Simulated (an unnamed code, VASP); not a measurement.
## Be2C: VASP beside the unnamed code

One calculation is typed for both programs; each brings its own data sets and cutoff. How far apart do they land? The cell comes out of the VASP series on this material, whose earlier steps may have relaxed, scaled or displaced it; both programs get it as it stands.

Main program and level: unnamed code; plane waves, with VASP 6.6.1 beside it; zone-centre phonons at LDA.

## 1. The structure

The structure is cubic, space group Fm-3m (No. 225). Conventional cell: a = 4.330 Å, b = 4.330 Å, c = 4.330 Å, α = 90.00°, β = 90.00°, γ = 90.00°. Nearest to Be lie 4 C at 1.87 Å. C has 8 Be at 1.87 Å nearest. Farther neighbours are not listed.

As a file:

```xyz
3
Lattice="0.0000 2.1650 2.1650 2.1650 0.0000 2.1650 2.1650 2.1650 0.0000" Properties=species:S:1:pos:R:3 pbc="T T T"
Be    1.0825    1.0825    1.0825
Be    3.2475    3.2475    3.2475
C     0.0000    0.0000    0.0000
```

## 2. VASP: zone-centre phonons, LDA

Second derivatives magnify differences that forces hide, and they need a tight electronic threshold.

Lines of VASP's logs that name or quote its potential files are left out.

INCAR reads:

```
SYSTEM = Be2C
PREC = Accurate
ENCUT = 520
EDIFF = 1E-08
NELM = 100
ISMEAR = 0
SIGMA = 0.02
LREAL = .FALSE.
ALGO = Normal
GGA = CA
NBANDS = 10
LORBIT = 11
LWAVE = .FALSE.
LCHARG = .FALSE.
KPAR = 4
IBRION = 8
LEPSILON = .TRUE.
```

POSCAR reads:

```
Be2C
1.0
    0.0000000000      2.1650000000      2.1650000000
    2.1650000000      0.0000000000      2.1650000000
    2.1650000000      2.1650000000      0.0000000000
Be C
2 1
Direct
    0.2500000000      0.2500000000      0.2500000000
    0.7500000000      0.7500000000      0.7500000000
    0.0000000000      0.0000000000      0.0000000000
```

KPOINTS reads:

```
Automatic mesh
0
Gamma
16 16 16
0 0 0
```

Potentials, in the order of the species: Be and C (LDA family, release 64).

Command:

```bash
$ mpirun -np 4 vasp_std
```

Numbers of over 12 decimals in the logs are rounded to 6 here.

What it wrote:

```text
[banner, memory and clock lines left out]
running    4 mpi-ranks, on    1 nodes
 distrk:  each k-point on    1 cores,    4 groups
 distr:  one band on    1 cores,    1 groups

 POSCAR found type information on POSCAR BeC
 POSCAR found :  2 types and       3 ions
 LDA part: xc-table for (Slater(with rela. corr.)+CA(PZ))
 , standard interpolation
 POSCAR, INCAR and KPOINTS ok, starting setup
 FFT: planning ... GRIDC
 FFT: planning ... GRID_SOFT
 FFT: planning ... GRID
 WAVECAR not read
 entering main loop
       N       E                     dE             d eps       ncg     rms          rms(c)
DAV:   1    -0.382207700025E+00   -0.38221E+00   -0.41351E+03  2916   0.736E+02
DAV:   2    -0.200269435791E+02   -0.19645E+02   -0.18194E+02  4004   0.107E+02
DAV:   3    -0.205941238588E+02   -0.56718E+00   -0.56541E+00  3698   0.161E+01
DAV:   4    -0.205961110388E+02   -0.19872E-02   -0.19862E-02  3534   0.999E-01
DAV:   5    -0.205961152279E+02   -0.41891E-05   -0.41889E-05  3516   0.433E-02    0.547E+00
DAV:   6    -0.194926664840E+02    0.11034E+01   -0.34665E+00  3150   0.953E+00    0.210E+00
DAV:   7    -0.194308289612E+02    0.61838E-01   -0.17796E-01  3672   0.287E+00    0.125E+00
DAV:   8    -0.194105413305E+02    0.20288E-01   -0.16617E-02  3044   0.959E-01    0.216E-01
DAV:   9    -0.194102887832E+02    0.25255E-03   -0.61787E-04  3362   0.152E-01    0.105E-01
DAV:  10    -0.194102864936E+02    0.22896E-05   -0.87093E-05  3702   0.651E-02    0.650E-03
DAV:  11    -0.194102857017E+02    0.79195E-06   -0.42622E-06  3402   0.124E-02    0.202E-03
DAV:  12    -0.194102857175E+02   -0.15825E-07   -0.11876E-07  3434   0.287E-03    0.266E-04
DAV:  13    -0.194102857156E+02    0.18762E-08   -0.12922E-09  1984   0.259E-04
   1 F= -.19410286E+02 E0= -.19410286E+02  d E =-.295159E-37
 Linear response reoptimize wavefunctions to high precision
DAV:   1    -0.194102857143E+02    0.13046E-08   -0.41224E-11  2528   0.660E-05
DAV:   2    -0.194102857143E+02   -0.52864E-11   -0.17536E-12  1640   0.119E-05
 Linear response G [H, r] |phi>, progress :
  Direction:   1
       N       E                     dE             d eps       ncg     rms
RMM:   1    -0.408310921232E+02   -0.40831E+02   -0.56732E+01  7048   0.408E+01
RMM:   2    -0.323908956136E+02    0.84402E+01   -0.10118E+00  4677   0.743E+00
RMM:   3    -0.323933894744E+02   -0.24939E-02   -0.67501E-03  4921   0.540E-01
RMM:   4    -0.323932642792E+02    0.12520E-03   -0.10658E-04  5208   0.444E-02
RMM:   5    -0.323932584573E+02    0.58219E-05   -0.70569E-07  5098   0.461E-03
RMM:   6    -0.323932579116E+02    0.54576E-06    0.53569E-06  4936   0.642E-04
RMM:   7    -0.323932577751E+02    0.13646E-06    0.73003E-06  4082   0.217E-04
RMM:   8    -0.323932577945E+02   -0.19401E-07    0.65730E-06  3881   0.175E-04
RMM:   9    -0.323932577989E+02   -0.43408E-08    0.62341E-06  3820   0.171E-04
RMM:  10    -0.323932578057E+02   -0.68348E-08    0.54734E-06  3598   0.171E-04
RMM:  11    -0.323932580258E+02   -0.22010E-06    0.53978E-06  3101   0.171E-04
 Linear response G [H, r] |phi>, progress :
  Direction:   2
       N       E                     dE             d eps       ncg     rms
RMM:   1    -0.360728294868E+02   -0.36073E+02   -0.23210E+01  6946   0.392E+01
RMM:   2    -0.344572446575E+02    0.16156E+01   -0.66230E-01  4594   0.611E+00
RMM:   3    -0.344620379562E+02   -0.47933E-02   -0.47428E-03  4907   0.461E-01
RMM:   4    -0.344619374921E+02    0.10046E-03   -0.17613E-04  5277   0.363E-02
RMM:   5    -0.344619247756E+02    0.12716E-04   -0.12749E-05  5103   0.406E-03
RMM:   6    -0.344619241039E+02    0.67170E-06   -0.54381E-06  5031   0.550E-04
RMM:   7    -0.344619239377E+02    0.16617E-06   -0.35285E-06  4054   0.175E-04
RMM:   8    -0.344619239443E+02   -0.66078E-08   -0.37572E-06  4046   0.131E-04
RMM:   9    -0.344619239537E+02   -0.94111E-08   -0.37043E-06  3922   0.126E-04
RMM:  10    -0.344619239706E+02   -0.16919E-07   -0.33694E-06  3686   0.126E-04
RMM:  11    -0.344619238293E+02    0.14136E-06    0.23589E-06  3057   0.126E-04
 Linear response G [H, r] |phi>, progress :
  Direction:   3
       N       E                     dE             d eps       ncg     rms
RMM:   1    -0.253124823029E+02   -0.25312E+02    0.81699E+01  6664   0.409E+01
RMM:   2    -0.220983432915E+02    0.32141E+01   -0.83286E-01  4604   0.688E+00
RMM:   3    -0.221001860476E+02   -0.18428E-02   -0.62390E-03  4882   0.513E-01
RMM:   4    -0.221001332679E+02    0.52780E-04   -0.72920E-05  5039   0.473E-02
RMM:   5    -0.221001322617E+02    0.10062E-05   -0.13616E-06  4959   0.549E-03
RMM:   6    -0.221001322490E+02    0.12706E-07   -0.81293E-08  4658   0.791E-04
RMM:   7    -0.221001322565E+02   -0.74357E-08   -0.75511E-08  3997   0.205E-04
 Linear response to external field (no local field effect), progress :
  Direction:   1
       N       E                     dE             d eps       ncg     rms          rms(c)
RMM:   1    -0.404832935174E+00   -0.40483E+00   -0.15415E+00  6563   0.267E+00
RMM:   2    -0.408059593696E+00   -0.32267E-02   -0.15526E-03  4679   0.284E-01
RMM:   3    -0.408069098645E+00   -0.95049E-05   -0.63033E-06  4763   0.164E-02
RMM:   4    -0.408069137159E+00   -0.38514E-07   -0.39213E-08  4810   0.137E-03
RMM:   5    -0.408069137507E+00   -0.34819E-09   -0.21469E-10  3968   0.107E-04
[...]
RMM:   4    -0.225421089960E+00   -0.33489E-07   -0.36037E-08  4651   0.120E-03
RMM:   5    -0.225421090278E+00   -0.31840E-09   -0.60547E-10  3695   0.936E-05
 change of polarisation eV/A/(eV/A) component  3 :     0.110    -0.145     0.451
 dielectric tensor                  component  3 :     0.984    -1.297     5.020
 Linear response to external field, progress :
  Direction:   1
       N       E                     dE             d eps       ncg     rms          rms(c)
RMM:   1    -0.349133313766E+00   -0.34913E+00   -0.13168E+00 15518   0.247E+00
RMM:   2    -0.352026321035E+00   -0.28930E-02   -0.13175E-03 11110   0.260E-01    0.760E-01
RMM:   3    -0.341818859775E+00    0.10207E-01   -0.59712E-03 11203   0.452E-01    0.445E-01
RMM:   4    -0.350535730432E+00   -0.87169E-02   -0.65377E-03 11167   0.474E-01    0.867E-02
RMM:   5    -0.353259464231E+00   -0.27237E-02   -0.92102E-05 11281   0.676E-02    0.593E-03
RMM:   6    -0.353314118779E+00   -0.54655E-04   -0.19733E-07 11782   0.358E-03    0.325E-03
RMM:   7    -0.353343279374E+00   -0.29161E-04   -0.27770E-08 11662   0.132E-03    0.133E-04
RMM:   8    -0.353345378120E+00   -0.20987E-05    0.79047E-10 10509   0.115E-04    0.677E-05
RMM:   9    -0.353344994698E+00    0.38342E-06    0.76721E-10  8626   0.489E-05    0.108E-05
RMM:  10    -0.353345173853E+00   -0.17916E-06    0.38213E-10  5675   0.373E-05    0.138E-06
 change of polarisation eV/A/(eV/A) component  1 :     0.667     0.197     0.081
 dielectric tensor                  component  1 :     6.946     1.754     0.722
 Linear response to external field, progress :
  Direction:   2
       N       E                     dE             d eps       ncg     rms          rms(c)
RMM:   1    -0.349107602409E+00   -0.34911E+00   -0.13166E+00 15534   0.247E+00
RMM:   2    -0.352026258967E+00   -0.29187E-02   -0.13243E-03 11125   0.261E-01    0.760E-01
RMM:   3    -0.341818843905E+00    0.10207E-01   -0.59716E-03 11218   0.452E-01    0.445E-01
RMM:   4    -0.350535708609E+00   -0.87169E-02   -0.65378E-03 11174   0.474E-01    0.867E-02
RMM:   5    -0.353259502723E+00   -0.27238E-02   -0.92136E-05 11284   0.676E-02    0.593E-03
RMM:   6    -0.353314114704E+00   -0.54612E-04   -0.19473E-07 11777   0.358E-03    0.325E-03
RMM:   7    -0.353343293202E+00   -0.29178E-04   -0.28160E-08 11677   0.132E-03    0.134E-04
RMM:   8    -0.353345382508E+00   -0.20893E-05   -0.13524E-09 10501   0.115E-04    0.676E-05
RMM:   9    -0.353345016499E+00    0.36601E-06   -0.89498E-10  8676   0.493E-05    0.100E-05
RMM:  10    -0.353345175729E+00   -0.15923E-06   -0.78826E-10  5617   0.373E-05    0.134E-06
 change of polarisation eV/A/(eV/A) component  2 :     0.158     0.667     0.019
 dielectric tensor                  component  2 :     1.412     6.946     0.172
 Linear response to external field, progress :
  Direction:   3
       N       E                     dE             d eps       ncg     rms          rms(c)
RMM:   1    -0.349109298738E+00   -0.34911E+00   -0.13166E+00 15533   0.247E+00
RMM:   2    -0.352026284725E+00   -0.29170E-02   -0.13228E-03 11124   0.261E-01    0.760E-01
RMM:   3    -0.341818841520E+00    0.10207E-01   -0.59716E-03 11219   0.452E-01    0.445E-01
RMM:   4    -0.350535710445E+00   -0.87169E-02   -0.65378E-03 11173   0.474E-01    0.867E-02
RMM:   5    -0.353259499263E+00   -0.27238E-02   -0.92136E-05 11286   0.676E-02    0.593E-03
RMM:   6    -0.353314110809E+00   -0.54612E-04   -0.19474E-07 11779   0.358E-03    0.325E-03
RMM:   7    -0.353343290859E+00   -0.29180E-04   -0.28149E-08 11664   0.132E-03    0.134E-04
RMM:   8    -0.353345379233E+00   -0.20884E-05   -0.13411E-09 10511   0.115E-04    0.676E-05
RMM:   9    -0.353345012790E+00    0.36644E-06   -0.88755E-10  8661   0.493E-05    0.100E-05
RMM:  10    -0.353345172591E+00   -0.15980E-06   -0.81175E-10  5661   0.373E-05    0.134E-06
 change of polarisation eV/A/(eV/A) component  3 :     0.040     0.132     0.667
 dielectric tensor                  component  3 :     0.355     1.180     6.946
 Linear response DOF=           2
 Linear response progress:
  Degree of freedom:   1/  2
       N       E                     dE             d eps       ncg     rms          rms(c)
RMM:   1    -0.111514464383E-01   -0.11151E-01   -0.87804E-03 30690   0.632E-01
RMM:   2    -0.996275246524E-02    0.11887E-02   -0.24700E-04 19912   0.134E-01    0.913E-02
RMM:   3    -0.984416734064E-02    0.11859E-03   -0.89488E-05 20215   0.651E-02    0.475E-02
RMM:   4    -0.998185475378E-02   -0.13769E-03   -0.83383E-05 19759   0.655E-02    0.517E-03
RMM:   5    -0.999757065637E-02   -0.15716E-04    0.74261E-06 20583   0.773E-03    0.591E-04
RMM:   6    -0.999857697655E-02   -0.10063E-05    0.13172E-07 20493   0.680E-04    0.290E-04
RMM:   7    -0.999844466016E-02    0.13232E-06   -0.54153E-08 21100   0.272E-04    0.336E-05
RMM:   8    -0.999849715458E-02   -0.52494E-07   -0.10024E-08 21246   0.456E-05    0.124E-05
RMM:   9    -0.999845015207E-02    0.47003E-07    0.11390E-08 21775   0.179E-05    0.642E-07
RMM:  10    -0.999844956693E-02    0.58514E-09    0.30578E-09 18687   0.426E-06    0.306E-07
 first order change of Fermi-energy   0.29437E+00
 force on displaced ion       1 direction 1 : -10.362  -0.000  -0.000
 Born effective charge ion    1 direction 1 :   1.540   0.000   0.000
 Linear response progress:
  Degree of freedom:   2/  2
       N       E                     dE             d eps       ncg     rms          rms(c)
RMM:   1    -0.124033539896E+00   -0.12403E+00    0.80298E-02 15154   0.207E+00
RMM:   2    -0.123612028472E+00    0.42151E-03   -0.15697E-03 10899   0.337E-01    0.189E-01
RMM:   3    -0.123686013461E+00   -0.73985E-04   -0.74684E-04 10094   0.177E-01    0.888E-02
RMM:   4    -0.124840345571E+00   -0.11543E-02   -0.57829E-04 10088   0.150E-01    0.173E-02
RMM:   5    -0.124851158632E+00   -0.10813E-04   -0.75556E-06 11214   0.206E-02    0.134E-03
RMM:   6    -0.124857737171E+00   -0.65785E-05   -0.53911E-08 11351   0.181E-03    0.681E-04
RMM:   7    -0.124854476701E+00    0.32605E-05    0.17994E-09 11583   0.276E-04    0.320E-05
RMM:   8    -0.124854700806E+00   -0.22411E-06    0.26486E-09 11358   0.515E-05    0.814E-06
RMM:   9    -0.124854691761E+00    0.90452E-08    0.28373E-09 11630   0.170E-05    0.295E-06
 first order change of Fermi-energy   0.52848E-03
 force on displaced ion       3 direction 1 : -10.268   0.000   0.000
 Born effective charge ion    3 direction 1 :  -3.079   0.000   0.000
 Born effective charges drift removed
 Linear response finished
```

[end of part 1 of 2]

[Lines on the potential files, build, host, timing and source positions are cut from VASP's logs without a mark.]

[Logs are printed without paths, hosts, clocks, repeated set-up lines and the standing remarks that a program may print on its own settings, such as how far it seeks lower states.]

[Hosts, paths, dates, database ids (printed as entryN), source tags and the programs' standing remarks are cut or masked in the printed files.]
